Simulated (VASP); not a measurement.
# HfGeTe (P4/nmm) in VASP: a series of runs, part 2 of 2

VASP 6.6.1. Earlier steps stand in the parts before.

## 4. Single point, PBEsol

This run uses another cell than the first one, of 20.00 Å³/atom.

INCAR reads:

```
  ALGO = Normal
  EDIFF = 1E-7
  ENCUT = 520
  GGA = PS
  ISIF = 2
  ISMEAR = 0
  LASPH = True
  LCHARG = True
  LELF = True
  LREAL = False
  LVHAR = True
  LWAVE = False
  NBANDS = 39
  NELM = 60
  PREC = Accurate
  SIGMA = 0.1
```

KPOINTS reads:

```
k-points
0
Gamma
  10 10 4
```

POSCAR reads:

```
HfGeTe
1.0
    3.7929551323      0.0000000000      0.0000000000
    0.0000000000      3.7929551323      0.0000000000
    0.0000000000      0.0000000000      8.3406510187
Hf Ge Te
2 2 2
Direct
    0.0000000000      0.5000000000      0.2479655691
    0.5000000000      0.0000000000      0.7520344309
    0.0000000000      0.0000000000      0.0000000000
    0.5000000000      0.5000000000      0.0000000000
    0.0000000000      0.5000000000      0.6195581810
    0.5000000000      0.0000000000      0.3804418190
```

Potentials or basis: VASP PAW PBE potentials, release 64 (Hf_pv, Ge_d, Te).

Launch:

```
> cat potpaw_PBE.64/Hf_pv/POTCAR potpaw_PBE.64/Ge_d/POTCAR potpaw_PBE.64/Te/POTCAR > POTCAR
> mpirun -np 1 vasp_std > vasp.out
```

OUTCAR:

```text
EDIFF = 1E-7
   ENCUT = 520
   GGA = PS
   ISIF = 2
   ISMEAR = 0
   LASPH = True
   LREAL = False
   NELM = 60
   PREC = Accurate

 ion  position               nearest neighbor table
   1  0.000  0.500  0.248-   3 2.81   4 2.81   3 2.81   4 2.81   6 2.90   6 2.90   6 2.90   6 2.90
                             5 3.10
   2  0.500  0.000  0.752-   3 2.81   4 2.81   4 2.81   3 2.81   5 2.90   5 2.90   5 2.90   5 2.90
                             6 3.10
   3  0.000  0.000  0.000-   4 2.68   4 2.68   4 2.68   4 2.68   2 2.81   2 2.81   1 2.81   1 2.81

   4  0.500  0.500  0.000-   3 2.68   3 2.68   3 2.68   3 2.68   2 2.81   1 2.81   1 2.81   2 2.81

   5  0.000  0.500  0.620-   2 2.90   2 2.90   2 2.90   2 2.90   1 3.10   6 3.34   6 3.34   6 3.34
                             6 3.34
   6  0.500  0.000  0.380-   1 2.90   1 2.90   1 2.90   1 2.90   2 3.10   5 3.34   5 3.34   5 3.34
                             5 3.34

  LATTYP: Found a simple tetragonal cell.
 ALAT       =     3.7929551323
 C/A-ratio  =     2.1989848885

  Lattice vectors:

 A1 = (   3.7929551323,   0.0000000000,   0.0000000000)
 A2 = (   0.0000000000,   3.7929551323,   0.0000000000)
 A3 = (   0.0000000000,   0.0000000000,   8.3406510187)

Analysis of symmetry for initial positions (statically):
=====================================================================
 Subroutine PRICEL returns:
 Original cell was already a primitive cell.

 Routine SETGRP: Setting up the symmetry group for a
 simple tetragonal supercell.

 Subroutine GETGRP returns: Found 16 space group operations
 (whereof  8 operations were pure point group operations)
 out of a pool of 16 trial point group operations.

The static configuration has the point symmetry D_2d.
 The point group associated with its full space group is D_4h.

Analysis of symmetry for dynamics (positions and initial velocities):
=====================================================================
 Subroutine PRICEL returns:
 Original cell was already a primitive cell.

 Routine SETGRP: Setting up the symmetry group for a
 simple tetragonal supercell.

 Subroutine GETGRP returns: Found 16 space group operations
 (whereof  8 operations were pure point group operations)
 out of a pool of 16 trial point group operations.

The dynamic configuration has the point symmetry D_2d.
 The point group associated with its full space group is D_4h.

 Subroutine INISYM returns: Found 16 space group operations
 (whereof  8 operations are pure point group operations),
 and found     1 'primitive' translations

----------------------------------------------------------------------------------------

                                     Primitive cell

  volume of cell :     119.9928

  direct lattice vectors                    reciprocal lattice vectors
     3.792955132  0.000000000  0.000000000     0.263646673  0.000000000  0.000000000
     0.000000000  3.792955132  0.000000000     0.000000000  0.263646673  0.000000000
     0.000000000  0.000000000  8.340651019     0.000000000  0.000000000  0.119894718

  length of vectors
     3.792955132  3.792955132  8.340651019     0.263646673  0.263646673  0.119894718

  position of ions in fractional coordinates (direct lattice)
[... 44 lines left out ...]
  0.000000  0.000000  0.000000      1.000000
  0.100000  0.000000  0.000000      4.000000
  0.200000  0.000000  0.000000      4.000000
  0.300000  0.000000  0.000000      4.000000
  0.400000  0.000000  0.000000      4.000000
  0.500000  0.000000  0.000000      2.000000
[... 16 lines left out ...]
  0.100000  0.000000  0.250000      8.000000
  0.200000  0.000000  0.250000      8.000000
 [... further k-points ...]
   k-points           NKPTS =     63   k-points in BZ     NKDIM =     63   number of bands    NBANDS=     39
   number of dos      NEDOS =    301   number of ions     NIONS =      6
   total plane-waves  NPLWV =  50176
   dimension x,y,z NGX =    28 NGY =   28 NGZ =   64
   dimension x,y,z NGXF=    56 NGYF=   56 NGZF=  128
   ions per type =               2   2   2
   NGX,Y,Z   is equivalent  to a cutoff of  12.27, 12.27, 12.76 a.u.
   NGXF,Y,Z  is equivalent  to a cutoff of  24.54, 24.54, 25.51 a.u.
 SYSTEM =  unknown system
   PREC   = accura    normal or accurate (medium, high low for compatibility)
   ISTART =      0    job   : 0-new  1-cont  2-samecut
   ICHARG =      2    charge: 1-file 2-atom 10-const
   ISPIN  =      1    spin polarized calculation?
   LNONCOLLINEAR =      F non collinear calculations
   LSORBIT =      F    spin-orbit coupling
   LASPH  =      T    aspherical Exc in radial PAW
   ENCUT  =  520.0 eV  38.22 Ry    6.18 a.u.   7.05  7.05 15.51*2*pi/ulx,y,z
   NELM   =     60;   NELMIN=  2; NELMDL= -5     # of ELM steps
   EDIFF  = 0.1E-06   stopping-criterion for ELM
   LREAL  =      F    real-space projection
   EDIFFG = 0.1E-05   stopping-criterion for IOM
   NSW    =      0    number of steps for IOM
   IBRION =     -1    ionic relax: 0-MD 1-quasi-New 2-CG
   NFREE  =      0    steps in history (QN), initial steepest desc. (CG)
   ISIF   =      2    stress and relaxation
   ISYM   =      2    0-nonsym 1-usesym 2-fastsym
   POTIM  = 0.5000    time-step for ionic-motion
   TEBEG  =    0.0;   TEEND  =   0.0 temperature during run
   PSTRESS=    0.0 pullay stress
   NELECT =      60.0000    total number of electrons
   NUPDOWN=      -1.0000    fix difference up-down
   EMIN   =  10.00;   EMAX   =-10.00  energy-range for DOS
   EFERMI =   0.00;   METHOD = LEGACY
   ISMEAR =     0;   SIGMA  =   0.10  broadening in eV -4-tet -1-fermi 0-gaus
   EFERMI_NEDOS =   21; number of points for ismear=-14 and -15
   IALGO  =     38    algorithm
   IMIX   =      4    mixing-type and parameters
     AMIX     =   0.40;   BMIX     =  1.00
     AMIX_MAG =   1.60;   BMIX_MAG =  1.00
  volume/ion in A,a.u.               =      20.00       134.96
  Fermi-wavevector in a.u.,A,eV,Ry     =   1.299392  2.455494 22.972336  1.688419
  Thomas-Fermi vector in A             =   2.430659
   LORBIT       =      0    0 simple, 1 ext, 2 COOP (PROOUT), +10 PAW based schemes
   GGA     = PS    functional components
   LHFCALC =     F    Hartree Fock is set to
   AEXX    =    0.0000 exact exchange contribution
   IVDW    =     0    specifies the selected vdW correction
   LEPSILON=     F    determine dielectric tensor
   LRPA    =     F    only Hartree local field effects (RPA)
 non-spin polarized calculation
 Gauss-broadening in eV      SIGMA  =   0.10
  energy-cutoff  :      520.00
  volume of cell :      119.99
 maximum number of plane-waves:      3268
   NGX = 15   NGY = 15   NGZ = 31

 number of electron      59.9999990 magnetization

 Free energy of the ion-electron system (eV)
  ---------------------------------------------------
  ext. energy  EPLUGINS =         0.00000000
  ---------------------------------------------------
  free energy    TOTEN  =       -42.34994957 eV

  energy without entropy =      -42.34346077  energy(sigma->0) =      -42.34670517

 E-fermi :   8.4878     XC(G=0): -11.5754

 val. band max:        8.4867929046   @ k =   0.2000   0.2000   0.0000
 cond. band min:       8.5457273817   @ k =   0.0000   0.0000   0.2500
 fundamental gap:      0.0589344771
 Fermi energy:         8.4878268210

 k-point     1 :       0.0000    0.0000    0.0000
  band No.  band energies     occupation
      1     -22.7641      2.00000
      2     -22.7641      2.00000
      3     -22.7634      2.00000
      4     -22.7634      2.00000
      5     -22.7360      2.00000
      6     -22.7185      2.00000
[... 997 lines left out ...]
     38      11.9479      0.00000
     39      12.7299      0.00000

 [... further k-points ...]

------------------------ aborting loop because EDIFF is reached ----------------------------------------

  FORCE on cell =-STRESS in cart. coord.  units (eV):
  Direction    XX          YY          ZZ          XY          YZ          ZX
  --------------------------------------------------------------------------------------
  -------------------------------------------------------------------------------------
  Total        2.9189288      2.9189288      2.7842887      0.0000000      0.0000000      0.0000000
  in kB       38.9743360     38.9743360     37.1765839      0.0000000      0.0000000      0.0000000
  external PRESSURE =      38.3750853 kB  Pullay stress =       0.0000000 kB

 VOLUME and BASIS-vectors are now :
 -----------------------------------------------------------------------------
  energy-cutoff  :      520.00
  volume of cell :      119.99
      direct lattice vectors                 reciprocal lattice vectors
     3.792955132  0.000000000  0.000000000     0.263646673  0.000000000  0.000000000
     0.000000000  3.792955132  0.000000000     0.000000000  0.263646673  0.000000000
     0.000000000  0.000000000  8.340651019     0.000000000  0.000000000  0.119894718

 POSITION                                       TOTAL-FORCE (eV/Angst)
 -----------------------------------------------------------------------------------
      0.00000      1.89648      2.06819        -0.000000      0.000000     -0.015982
      1.89648      0.00000      6.27246         0.000000      0.000000      0.015982
      0.00000      0.00000      0.00000        -0.000000     -0.000000     -0.000000
      1.89648      1.89648      0.00000         0.000000      0.000000     -0.000000
      0.00000      1.89648      5.16752        -0.000000     -0.000000     -0.000893
      1.89648      0.00000      3.17313        -0.000000     -0.000000      0.000893
 -----------------------------------------------------------------------------------
    total drift:                                0.000000      0.000000     -0.000000

  FREE ENERGIE OF THE ION-ELECTRON SYSTEM (eV)
  ---------------------------------------------------
  free  energy   TOTEN  =       -42.3499495744 eV

  energy  without entropy=      -42.3434607713  energy(sigma->0) =      -42.34670517
```

Wall time 2.1 min (1 thread of Intel Xeon 6975P-C (Granite Rapids), shared host); peak memory 0.4 GiB.

Results:

```
Free energy            : -42.3499 eV
Pressure               : 3.8 GPa
Largest force          : 0.016 eV/Å
Band gap on the k mesh : zero (bands 30 and 31 overlap by 0.48 eV)
```

Forces in eV/Å, atoms in the order of the input:
```
Hf   0.000  0.000 -0.016
Hf   0.000  0.000  0.016
Ge   0.000  0.000  0.000
Ge   0.000  0.000  0.000
Te   0.000  0.000 -0.001
Te   0.000  0.000  0.001
```

Caveat: the cell stands under pressure; the PAW data sets were made with another functional, which shifts forces and pressure a little; spin-orbit coupling is left out, which moves the levels of the heavy elements.

## 5. Single point, PBEsol

This run uses another cell than the first one, of 20.53 Å³/atom.

INCAR reads:

```
SYSTEM = HfGeTe
ALGO = Normal
EDIFF = 1E-7
ENCUT = 520
GGA = PS
ISIF = 2
ISMEAR = 0
LASPH = .True.
LCHARG = .False.
LREAL = .False.
LWAVE = .False.
NBANDS = 39
NELM = 100
PREC = Accurate
SIGMA = 0.1
```

KPOINTS reads:

```
k-points
0
Gamma
  10 10 4
  0 0 0
```

POSCAR reads:

```
HfGeTe
1.0
    3.8253303444      0.0000000000      0.0000000000
    0.0000000000      3.8253303444      0.0000000000
    0.0000000000      0.0000000000      8.4183959725
Hf Ge Te
2 2 2
Direct
    0.0000000000      0.5000000000      0.2472902535
    0.5000000000      0.0000000000      0.7527097465
    0.0000000000      0.0000000000      0.0000000000
    0.5000000000      0.5000000000      0.0000000000
    0.0000000000      0.5000000000      0.6203054933
    0.5000000000      0.0000000000      0.3796945067
```

Launch:

```
> cat potpaw_PBE.64/Hf_pv/POTCAR potpaw_PBE.64/Ge_d/POTCAR potpaw_PBE.64/Te/POTCAR > POTCAR
> mpirun -np 1 vasp_std > vasp.out
```

Wall time 2 min (1 thread of Intel Xeon 6975P-C (Granite Rapids), shared host); peak memory 0.4 GiB.

Results (log left out):

```yaml
Free_energy: -42.3963 eV
Pressure: 0.8 GPa
Largest_force: 0.013 eV/Å
Band_gap_on_the_k_mesh: zero (bands 30 and 31 overlap by 0.47 eV)
```

Forces in eV/Å, atoms in the order of the input:
```
Hf   0.000  0.000 -0.013
Hf   0.000  0.000  0.013
Ge   0.000  0.000  0.000
Ge   0.000  0.000  0.000
Te   0.000  0.000  0.003
Te   0.000  0.000 -0.003
```

Stress tensor (GPa, compression positive):
```
0.87 0.00 0.00
0.00 0.87 0.00
0.00 0.00 0.73
```

Levels at points of the mesh, in eV from the Fermi level:
```tsv
k point	band 26	band 27	band 28	band 29	band 30	band 31	band 32	band 33	band 34	band 35
(0.00, 0.00, 0.00)	-2.71	-2.25	-1.08	-1.08	-0.50	-0.17	0.06	1.33	1.46	1.62
(0.50, 0.00, 0.00)	-2.74	-1.89	-1.89	-0.75	-0.75	0.48	0.48	1.84	1.84	2.65
(0.50, 0.50, 0.00)	-4.08	-3.63	-3.63	-2.18	-2.18	2.22	2.22	2.90	2.90	3.16
(0.00, 0.00, 0.50)	-2.43	-2.42	-2.37	-0.97	-0.97	0.30	0.30	1.39	1.40	1.80
(0.50, 0.00, 0.50)	-3.01	-1.35	-1.35	-0.42	-0.42	0.89	0.89	1.73	1.73	2.52
(0.50, 0.50, 0.50)	-3.59	-3.13	-3.13	-2.24	-2.24	0.99	0.99	2.44	2.44	2.90
```

Caveat: the PAW data sets were made with another functional, which shifts forces and pressure a little; spin-orbit coupling is left out, which moves the levels of the heavy elements.

## 6. Single point, PBEsol

This run uses another cell than the first one, of 20.93 Å³/atom.

INCAR reads:

```
SYSTEM = HfGeTe
PREC = Accurate ; ENCUT = 520
EDIFF = 1E-7 ; ISMEAR = 0
SIGMA = 0.1 ; LREAL = .FALSE.
LASPH = .TRUE. ; NELM = 80
ALGO = Normal ; ISIF = 2
LWAVE = .FALSE. ; LCHARG = .FALSE.
GGA = PS ; NBANDS = 39
```

KPOINTS reads:

```
regular mesh
0
G
  10 10 4
  0 0 0
```

POSCAR reads:

```
HfGeTe
1.0
    3.8491138017      0.0000000000      0.0000000000
    0.0000000000      3.8491138017      0.0000000000
    0.0000000000      0.0000000000      8.4770992040
Hf Ge Te
2 2 2
Direct
    0.0000000000      0.5000000000      0.2467206717
    0.5000000000      0.0000000000      0.7532793283
    0.0000000000      0.0000000000      0.0000000000
    0.5000000000      0.5000000000      0.0000000000
    0.0000000000      0.5000000000      0.6208999693
    0.5000000000      0.0000000000      0.3791000307
```

Potentials or basis: VASP PAW PBE potentials, release 64 (Hf_pv, Ge_d, Te).

Launch:

```
> cat potpaw_PBE.64/Hf_pv/POTCAR potpaw_PBE.64/Ge_d/POTCAR potpaw_PBE.64/Te/POTCAR > POTCAR
> mpirun -np 1 vasp_std > vasp.out
```

Run time: 2.6 min. Hardware: 1 thread of Intel Xeon 6975P-C (Granite Rapids), shared host; peak memory 0.42 GiB.

Results (log left out):

- Free energy: -42.3939 eV
- Pressure: -1.2 GPa
- Largest force: 0.012 eV/Å
- Band gap on the k mesh: zero (bands 30 and 31 overlap by 0.46 eV)

Forces on the atoms (eV/Å):
```
Hf   0.000  0.000 -0.012
Hf   0.000  0.000  0.012
Ge   0.000  0.000  0.000
Ge   0.000  0.000  0.000
Te   0.000  0.000  0.007
Te   0.000  0.000 -0.007
```

Levels at points of the mesh, in eV from the Fermi level:
```tsv
k point	band 26	band 27	band 28	band 29	band 30	band 31	band 32	band 33	band 34	band 35
(0.00, 0.00, 0.00)	-2.66	-2.18	-1.10	-1.10	-0.46	-0.16	0.04	1.32	1.44	1.60
(0.50, 0.00, 0.00)	-2.67	-1.86	-1.86	-0.72	-0.72	0.43	0.43	1.83	1.83	2.60
(0.50, 0.50, 0.00)	-3.99	-3.60	-3.60	-2.13	-2.13	2.15	2.15	2.84	2.84	3.07
(0.00, 0.00, 0.50)	-2.40	-2.37	-2.35	-0.99	-0.99	0.29	0.31	1.37	1.38	1.77
(0.50, 0.00, 0.50)	-2.95	-1.30	-1.30	-0.40	-0.40	0.85	0.85	1.73	1.73	2.48
(0.50, 0.50, 0.50)	-3.55	-3.07	-3.07	-2.19	-2.19	0.94	0.94	2.39	2.39	2.84
```

Caveat: the PAW data sets were made with another functional, which shifts forces and pressure a little; spin-orbit coupling is left out, which moves the levels of the heavy elements.

## 7. Summary

| cell | k mesh | gap on the mesh (eV) | pressure (GPa) | largest force (eV/Å) |
| --- | --- | --- | --- | --- |
| a = 3.720, b = 3.720, c = 8.178 Å, 6 atoms, atomic positions A | 10 × 10 × 4 | none | 11.9 | 0.01 |
| a = 3.369, b = 3.369, c = 7.488 Å, 6 atoms, atomic positions B | 10 × 10 × 6 | none | 91.3 | 0.04 |
| a = 3.793, b = 3.793, c = 8.341 Å, 6 atoms, atomic positions C | 10 × 10 × 4 | none | 3.8 | 0.02 |
| a = 3.825, b = 3.825, c = 8.418 Å, 6 atoms, atomic positions D | 10 × 10 × 4 | none | 0.8 | 0.01 |
| a = 3.849, b = 3.849, c = 8.477 Å, 6 atoms, atomic positions E | 10 × 10 × 4 | none | -1.2 | 0.01 |

Alike in all rows: task single point; level PBEsol; potentials or basis VASP PAW PBE potentials, release 64 (Hf_pv, Ge_d, Te); no spin polarisation; cutoff (eV) 520; smearing gaussian 0.1 eV.

Caveats: the PAW data sets were made with another functional, which shifts forces and pressure a little; spin-orbit coupling is left out, which moves the levels of the heavy elements; the cell stands under pressure (at least some runs).

Absolute energies hang on the potentials; compare differences alone.

The gap in the log of VASP goes by the Fermi energy; the results here count the filled bands.